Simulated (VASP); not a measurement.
# NaVCdO4 (Cmcm) in VASP: a series of runs

The runs below take NaVCdO4 through electric field gradients, with PBE, r2SCAN.

All numbers are computed with VASP 6.6.1; they aren't measurements. Logs are shortened: lines on timing, memory, paths and dates and some standing lists are left out, and cuts for length are marked.

**1. The cell of the first run**

The structure is orthorhombic, space group Cmcm (No. 63). The conventional cell has a = 6.217 Å, b = 9.515 Å, c = 6.875 Å, α = 90.00°, β = 90.00°, γ = 90.00°. Within 3.2 Å of Na (site symmetry 2/m) lie 6 O at 2.41 to 2.44 Å. V (site symmetry m2m) has 4 O at 1.75 Å within 2.3 Å. Within 2.8 Å of Cd (site symmetry m2m) lie 4 O at 2.14 to 2.39 Å. Within 2.3 Å of O (site symmetry m) lie 1 V at 1.75 Å. O (site symmetry m) has 1 V at 1.75 Å and 1 Cd at 2.14 Å within 2.3 Å.

**2. Electric field gradients, PBE**

Contents of INCAR:

```
SYSTEM = NaVCdO4
PREC = Accurate
ENCUT = 520
EDIFF = 1E-8
ISMEAR = -1
SIGMA = 0.02
LREAL = .False.
LASPH = .True.
NELM = 100
ALGO = Fast
ISIF = 2
LWAVE = .False.
LCHARG = .False.
GGA = PE
LEFG = .True.
NBANDS = 69
```

Contents of KPOINTS:

```
Automatic mesh
0
Gamma
  4 4 3
  0 0 0
```

Contents of POSCAR:

```
NaVCdO4
1.0
    3.1082980000     -4.7575300000      0.0000000000
    3.1082980000      4.7575300000      0.0000000000
    0.0000000000      0.0000000000      6.8747730000
Na V Cd O
2 2 2 8
Direct
    0.5000000000      0.5000000000      0.5000000000
    0.5000000000      0.5000000000      0.0000000000
    0.8601590000      0.1398410000      0.2500000000
    0.1398410000      0.8601590000      0.7500000000
    0.1754480000      0.8245520000      0.2500000000
    0.8245520000      0.1754480000      0.7500000000
    0.8052820000      0.7467150000      0.7500000000
    0.2532850000      0.1947180000      0.7500000000
    0.2487070000      0.7512930000      0.9557390000
    0.2487070000      0.7512930000      0.5442610000
    0.7512930000      0.2487070000      0.0442610000
    0.7512930000      0.2487070000      0.4557390000
    0.1947180000      0.2532850000      0.2500000000
    0.7467150000      0.8052820000      0.2500000000
```

Potentials or basis: VASP PAW PBE potentials, release 64 (Na_pv, V_sv, Cd, O).

The run is started by

```
> cat potpaw_PBE.64/Na_pv/POTCAR potpaw_PBE.64/V_sv/POTCAR potpaw_PBE.64/Cd/POTCAR potpaw_PBE.64/O/POTCAR > POTCAR
> mpirun -np 1 vasp_std > vasp.out
```

OUTCAR:

```text
SYSTEM = NaVCdO4
   PREC = Accurate
   ENCUT = 520
   EDIFF = 1E-8
   ISMEAR = -1
   LREAL = .False.
   LASPH = .True.
   NELM = 100
   ISIF = 2
   GGA = PE

 ion  position               nearest neighbor table
   1  0.500  0.500  0.500-
   2  0.500  0.500  0.000-
   3  0.860  0.140  0.250-  13 1.75  14 1.75  11 1.75  12 1.75   5 3.00
   4  0.140  0.860  0.750-   7 1.75   8 1.75   9 1.75  10 1.75   6 3.00
   5  0.175  0.825  0.250-   9 2.14  10 2.14  13 2.39  14 2.39   3 3.00
   6  0.825  0.175  0.750-  11 2.14  12 2.14   7 2.39   8 2.39   4 3.00
   7  0.805  0.747  0.750-   4 1.75   6 2.39
   8  0.253  0.195  0.750-   4 1.75   6 2.39
   9  0.249  0.751  0.956-   4 1.75   5 2.14
  10  0.249  0.751  0.544-   4 1.75   5 2.14
  11  0.751  0.249  0.044-   3 1.75   6 2.14
  12  0.751  0.249  0.456-   3 1.75   6 2.14
  13  0.195  0.253  0.250-   3 1.75   5 2.39
  14  0.747  0.805  0.250-   3 1.75   5 2.39

  LATTYP: Found a base centered orthorhombic cell.
 ALAT       =     6.2165960000
 B/A-ratio  =     1.5305900528
 C/A-ratio  =     1.1058741794

  Lattice vectors:

 A1 = (   3.1082980000,  -4.7575300000,   0.0000000000)
 A2 = (   3.1082980000,   4.7575300000,   0.0000000000)
 A3 = (   0.0000000000,   0.0000000000,   6.8747730000)

Analysis of symmetry for initial positions (statically):
=====================================================================
 Subroutine PRICEL returns:
 Original cell was already a primitive cell.

 Routine SETGRP: Setting up the symmetry group for a
 base centered orthorhombic supercell.

 Subroutine GETGRP returns: Found  8 space group operations
 (whereof  4 operations were pure point group operations)
 out of a pool of  8 trial point group operations.

The static configuration has the point symmetry C_2h.
 The point group associated with its full space group is D_2h.

Analysis of symmetry for dynamics (positions and initial velocities):
=====================================================================
 Subroutine PRICEL returns:
 Original cell was already a primitive cell.

 Routine SETGRP: Setting up the symmetry group for a
 base centered orthorhombic supercell.

[... 1186 lines left out ...]

 POSITION                                       TOTAL-FORCE (eV/Angst)
 -----------------------------------------------------------------------------------
      3.10830      0.00000      3.43739         0.000000      0.000000      0.000000
      3.10830      0.00000      0.00000        -0.000000      0.000000      0.000000
      3.10830     -3.42693      1.71869         0.000000     -0.113159      0.000000
      3.10830      3.42693      5.15608         0.000000      0.113159      0.000000
      3.10830      3.08813      1.71869         0.000000      0.061008      0.000000
      3.10830     -3.08813      5.15608         0.000000     -0.061008      0.000000
      4.82407     -0.27863      5.15608         0.474807     -0.384254      0.000000
      1.39253     -0.27863      5.15608        -0.474807     -0.384254      0.000000
      3.10830      2.39107      6.57049         0.000000      0.349463     -0.446044
      3.10830      2.39107      3.74167         0.000000      0.349463      0.446044
      3.10830     -2.39107      0.30428         0.000000     -0.349463      0.446044
      3.10830     -2.39107      3.13310         0.000000     -0.349463     -0.446044
      1.39253      0.27863      1.71869        -0.474807      0.384254      0.000000
      4.82407      0.27863      1.71869         0.474807      0.384254     -0.000000
 -----------------------------------------------------------------------------------
    total drift:                                0.000000     -0.000000      0.000000

  FREE ENERGIE OF THE ION-ELECTRON SYSTEM (eV)
  ---------------------------------------------------
  free  energy   TOTEN  =       -88.9858395052 eV

  energy  without entropy=      -88.9858395052  energy(sigma->0) =      -88.98583951

 Electric field gradients (V/A^2)
---------------------------------------------------------------------
 ion       V_xx      V_yy      V_zz      V_xy      V_xz      V_yz
---------------------------------------------------------------------
   1      -0.677    -1.289     1.967    -0.000    -0.000    -0.309
   2      -0.677    -1.289     1.967    -0.000    -0.000     0.309
   3      -0.011     6.958    -6.947    -0.000    -0.000     0.000
   4      -0.011     6.958    -6.947    -0.000    -0.000     0.000
   5     116.350    21.207  -137.557     0.000    -0.000     0.000
   6     116.350    21.207  -137.557     0.000     0.000    -0.000
   7       8.261    16.305   -24.566     7.055    -0.000     0.000
   8       8.261    16.305   -24.566    -7.055    -0.000     0.000
   9     -38.752   -10.083    48.835    -0.000     0.000     9.335
  10     -38.752   -10.083    48.835    -0.000    -0.000    -9.335
  11     -38.752   -10.083    48.835    -0.000     0.000     9.335
  12     -38.752   -10.083    48.835    -0.000     0.000    -9.335
  13       8.261    16.305   -24.566     7.055     0.000     0.000
  14       8.261    16.305   -24.566    -7.055    -0.000     0.000
---------------------------------------------------------------------

 Electric field gradients after diagonalization (V/A^2)
 (convention: |V_zz| > |V_xx| > |V_yy|)
----------------------------------------------------------------------
 ion       V_xx      V_yy      V_zz     asymmetry (V_yy - V_xx)/ V_zz
----------------------------------------------------------------------
   1      -1.318    -0.677     1.996       0.321
   2      -1.318    -0.677     1.996       0.321
   3      -6.947    -0.011     6.958       0.997
   4      -6.947    -0.011     6.958       0.997
   5     116.350    21.207  -137.557       0.692
   6     116.350    21.207  -137.557       0.692
   7      20.404     4.162   -24.566       0.661
   8      20.404     4.162   -24.566       0.661
   9     -38.752   -11.526    50.278       0.541
  10     -38.752   -11.526    50.278       0.541
  11     -38.752   -11.526    50.278       0.541
  12     -38.752   -11.526    50.278       0.541
  13      20.404     4.162   -24.566       0.661
  14      20.404     4.162   -24.566       0.661
----------------------------------------------------------------------

           NMR quadrupolar parameters

 Cq : quadrupolar parameter    Cq=e*Q*V_zz/h
 eta: asymmetry parameters     (V_yy - V_xx)/ V_zz
 Q  : nuclear electric quadrupole moment in mb (millibarn)
----------------------------------------------------------------------
 ion       Cq(MHz)       eta       Q (mb)
----------------------------------------------------------------------
   1       0.005       0.321       1.000
   2       0.005       0.321       1.000
   3       0.017       0.997       1.000
   4       0.017       0.997       1.000
   5      -0.333       0.692       1.000
   6      -0.333       0.692       1.000
   7      -0.059       0.661       1.000
   8      -0.059       0.661       1.000
   9       0.122       0.541       1.000
  10       0.122       0.541       1.000
  11       0.122       0.541       1.000
  12       0.122       0.541       1.000
  13      -0.059       0.661       1.000
  14      -0.059       0.661       1.000
----------------------------------------------------------------------
```

Run time: 3.1 min. Hardware: 1 thread of Intel Xeon 6975P-C (Granite Rapids), shared host; peak memory 0.39 GiB.

What came out:

```yaml
Free_energy: -88.9858 eV
Pressure: -2.3 GPa
Largest_force: 0.611 eV/Å
Band_gap_on_the_k_mesh: 2.54 eV (least direct gap 2.64 eV)
Largest_electric_field_gradient_by_atom: Na +2.0; V +7.0; Cd -137.6; O -24.6, +50.3 (each value once) V/Å²
```

Forces on the atoms (eV/Å):
```
Na   0.000  0.000  0.000
Na   0.000  0.000  0.000
V    0.000 -0.113  0.000
V    0.000  0.113  0.000
Cd   0.000  0.061  0.000
Cd   0.000 -0.061  0.000
O    0.475 -0.384  0.000
O   -0.475 -0.384  0.000
O    0.000  0.349 -0.446
O    0.000  0.349  0.446
O    0.000 -0.349  0.446
O    0.000 -0.349 -0.446
O   -0.475  0.384  0.000
O    0.475  0.384  0.000
```

Electric field gradients, principal values (V/Å²):
```
atom    least   middle  greatest (by size)
1 Na   -0.677   -1.318               1.996
2 Na   -0.677   -1.318               1.996
 3 V   -0.011   -6.947               6.958
 4 V   -0.011   -6.947               6.958
5 Cd   21.207  116.350            -137.557
6 Cd   21.207  116.350            -137.557
 7 O    4.162   20.404             -24.566
 8 O    4.162   20.404             -24.566
 9 O  -11.526  -38.752              50.278
10 O  -11.526  -38.752              50.278
11 O  -11.526  -38.752              50.278
12 O  -11.526  -38.752              50.278
13 O    4.162   20.404             -24.566
14 O    4.162   20.404             -24.566
```

Caveat: without QUAD_EFG the Cq values of the log hold for a quadrupole moment of 1 mb, not for the nuclei.

**3. Electric field gradients, r2SCAN**

POSCAR is that of step 2.

Contents of INCAR.step1:

```
SYSTEM = NaVCdO4
ALGO = Normal ; EDIFF = 1E-4
ENCUT = 520 ; GGA = PE
ISMEAR = -1 ; LASPH = .True.
LCHARG = .False. ; LREAL = .False.
LWAVE = .True. ; NBANDS = 69
NELM = 100 ; PREC = Accurate
SIGMA = 0.02
```

Contents of INCAR.step2:

```
SYSTEM = NaVCdO4
ALGO = Normal ; EDIFF = 1E-8
ENCUT = 520 ; ISIF = 2
ISMEAR = -1 ; ISTART = 1
LASPH = .True. ; LCHARG = .False.
LEFG = .True. ; LMIXTAU = .True.
LREAL = .False. ; LWAVE = .False.
METAGGA = R2SCAN ; NBANDS = 69
NELM = 100 ; PREC = Accurate
SIGMA = 0.02
```

Contents of KPOINTS:

```
k-points
0
Gamma
  4 4 3
  0 0 0
```

Potentials or basis: VASP PAW PBE potentials, release 64 (Na_pv, V_sv, Cd, O).

The run is started by

```
> cat potpaw_PBE.64/Na_pv/POTCAR potpaw_PBE.64/V_sv/POTCAR potpaw_PBE.64/Cd/POTCAR potpaw_PBE.64/O/POTCAR > POTCAR
> cp INCAR.step1 INCAR
> mpirun -np 1 vasp_std > vasp.out
> cp INCAR.step2 INCAR
> mpirun -np 1 vasp_std > vasp.out
```

OUTCAR:

```text
SYSTEM = NaVCdO4
   EDIFF = 1E-8
   ENCUT = 520
   ISIF = 2
   ISMEAR = -1
   ISTART = 1
   LASPH = .True.
   LREAL = .False.
   METAGGA = R2SCAN
   NELM = 100
   PREC = Accurate

 ion  position               nearest neighbor table
   1  0.500  0.500  0.500-
   2  0.500  0.500  0.000-
   3  0.860  0.140  0.250-  13 1.75  14 1.75  11 1.75  12 1.75   5 3.00
   4  0.140  0.860  0.750-   7 1.75   8 1.75   9 1.75  10 1.75   6 3.00
   5  0.175  0.825  0.250-   9 2.14  10 2.14  13 2.39  14 2.39   3 3.00
   6  0.825  0.175  0.750-  11 2.14  12 2.14   7 2.39   8 2.39   4 3.00
   7  0.805  0.747  0.750-   4 1.75   6 2.39
   8  0.253  0.195  0.750-   4 1.75   6 2.39
   9  0.249  0.751  0.956-   4 1.75   5 2.14
  10  0.249  0.751  0.544-   4 1.75   5 2.14
  11  0.751  0.249  0.044-   3 1.75   6 2.14
  12  0.751  0.249  0.456-   3 1.75   6 2.14
  13  0.195  0.253  0.250-   3 1.75   5 2.39
  14  0.747  0.805  0.250-   3 1.75   5 2.39

  LATTYP: Found a base centered orthorhombic cell.
 ALAT       =     6.2165960000
[... 1270 lines left out ...]
   3       4.259     1.814    -6.073       0.403
   4       4.259     1.814    -6.073       0.403
   5     117.689    22.220  -139.909       0.682
   6     117.689    22.220  -139.909       0.682
   7      17.757     6.981   -24.738       0.436
   8      17.757     6.981   -24.738       0.436
   9     -37.743    -9.820    47.563       0.587
  10     -37.743    -9.820    47.563       0.587
  11     -37.743    -9.820    47.563       0.587
  12     -37.743    -9.820    47.563       0.587
  13      17.757     6.981   -24.738       0.436
  14      17.757     6.981   -24.738       0.436
----------------------------------------------------------------------

           NMR quadrupolar parameters

 Cq : quadrupolar parameter    Cq=e*Q*V_zz/h
 eta: asymmetry parameters     (V_yy - V_xx)/ V_zz
 Q  : nuclear electric quadrupole moment in mb (millibarn)
----------------------------------------------------------------------
 ion       Cq(MHz)       eta       Q (mb)
----------------------------------------------------------------------
   1       0.005       0.306       1.000
   2       0.005       0.306       1.000
   3      -0.015       0.403       1.000
   4      -0.015       0.403       1.000
   5      -0.338       0.682       1.000
   6      -0.338       0.682       1.000
   7      -0.060       0.436       1.000
   8      -0.060       0.436       1.000
   9       0.115       0.587       1.000
  10       0.115       0.587       1.000
  11       0.115       0.587       1.000
  12       0.115       0.587       1.000
  13      -0.060       0.436       1.000
  14      -0.060       0.436       1.000
----------------------------------------------------------------------
```

OSZICAR.step1:

```text
N       E                     dE             d eps       ncg     rms          rms(c)
DAV:   1     0.147963604783E+04    0.14796E+04   -0.59923E+04  1948   0.177E+03
DAV:   2     0.108354199623E+03   -0.13713E+04   -0.12869E+04  2012   0.515E+02
DAV:   3    -0.105421261409E+03   -0.21378E+03   -0.20536E+03  2176   0.199E+02
DAV:   4    -0.117253886002E+03   -0.11833E+02   -0.11728E+02  2272   0.503E+01
DAV:   5    -0.117565103937E+03   -0.31122E+00   -0.31041E+00  2187   0.893E+00    0.656E+01
DAV:   6    -0.104481298596E+03    0.13084E+02   -0.16259E+02  2770   0.963E+01    0.470E+01
DAV:   7    -0.955937225437E+02    0.88876E+01   -0.13552E+02  2324   0.918E+01    0.341E+01
DAV:   8    -0.920228085501E+02    0.35709E+01   -0.18875E+01  2002   0.199E+01    0.194E+01
DAV:   9    -0.890018165239E+02    0.30210E+01   -0.34363E+00  2472   0.155E+01    0.314E+00
DAV:  10    -0.890153341964E+02   -0.13518E-01   -0.59329E-01  2238   0.370E+00    0.245E+00
DAV:  11    -0.890287842173E+02   -0.13450E-01   -0.43697E-01  2198   0.435E+00    0.302E+00
DAV:  12    -0.889865862567E+02    0.42198E-01   -0.82011E-02  2167   0.252E+00    0.418E-01
DAV:  13    -0.889869742441E+02   -0.38799E-03   -0.74885E-03  2206   0.483E-01    0.798E-01
DAV:  14    -0.889858218592E+02    0.11524E-02   -0.35408E-03  2212   0.478E-01    0.128E-01
DAV:  15    -0.889858520636E+02   -0.30204E-04   -0.29312E-04  1673   0.103E-01
   1 F= -.88985852E+02 E0= -.88985852E+02  d E =-.348482E-14
```

Run time: 8.7 min. Hardware: 1 thread of Intel Xeon 6975P-C (Granite Rapids), shared host; peak memory 0.44 GiB.

Results:

* Free energy: -153.0445 eV
* Pressure: -6.1 GPa
* Largest force: 0.914 eV/Å
* Band gap on the k mesh: 2.99 eV (least direct gap 3.08 eV)
* Largest electric field gradient by atom: Na +2.0; V -6.1; Cd -139.9; O -24.7, +47.6 (each value once) V/Å²

Forces on the atoms (eV/Å):
```
Na   0.000  0.000  0.000
Na   0.000  0.000  0.000
V    0.000 -0.006  0.000
V    0.000  0.006  0.000
Cd   0.000  0.060  0.000
Cd   0.000 -0.060  0.000
O    0.755 -0.515  0.000
O   -0.755 -0.515  0.000
O    0.000  0.556 -0.652
O    0.000  0.556  0.652
O    0.000 -0.556  0.652
O    0.000 -0.556 -0.652
O   -0.755  0.515  0.000
O    0.755  0.515  0.000
```

Stress tensor (GPa, compression positive):
```
-5.80  0.00  0.00
 0.00 -6.36  0.00
 0.00  0.00 -6.15
```

Levels at points of the mesh, in eV from the valence-band top:
```tsv
k point	band 52	band 53	band 54	band 55	band 56	band 57	band 58	band 59	band 60	band 61
(0.00, 0.00, 0.00)	-0.90	-0.45	-0.38	-0.35	-0.27	3.15	3.21	3.91	4.00	4.10
(0.50, 0.00, 0.00)	-0.73	-0.56	-0.50	-0.43	-0.21	3.18	3.88	3.95	4.02	4.74
(0.50, 0.50, 0.00)	-0.66	-0.56	-0.48	-0.25	0.00	3.08	3.81	3.87	4.06	4.97
```

Electric field gradients, principal values (V/Å²):
| atom | least | middle | greatest (by size) |
| --- | --- | --- | --- |
| 1 Na | -0.693 | -1.304 | 1.997 |
| 2 Na | -0.693 | -1.304 | 1.997 |
| 3 V | 1.814 | 4.259 | -6.073 |
| 4 V | 1.814 | 4.259 | -6.073 |
| 5 Cd | 22.220 | 117.689 | -139.909 |
| 6 Cd | 22.220 | 117.689 | -139.909 |
| 7 O | 6.981 | 17.757 | -24.738 |
| 8 O | 6.981 | 17.757 | -24.738 |
| 9 O | -9.820 | -37.743 | 47.563 |
| 10 O | -9.820 | -37.743 | 47.563 |
| 11 O | -9.820 | -37.743 | 47.563 |
| 12 O | -9.820 | -37.743 | 47.563 |
| 13 O | 6.981 | 17.757 | -24.738 |
| 14 O | 6.981 | 17.757 | -24.738 |

Caveat: the cell stands under tension; without QUAD_EFG the Cq values of the log hold for a quadrupole moment of 1 mb, not for the nuclei; the PAW data sets were made with another functional, which shifts forces and pressure a little.
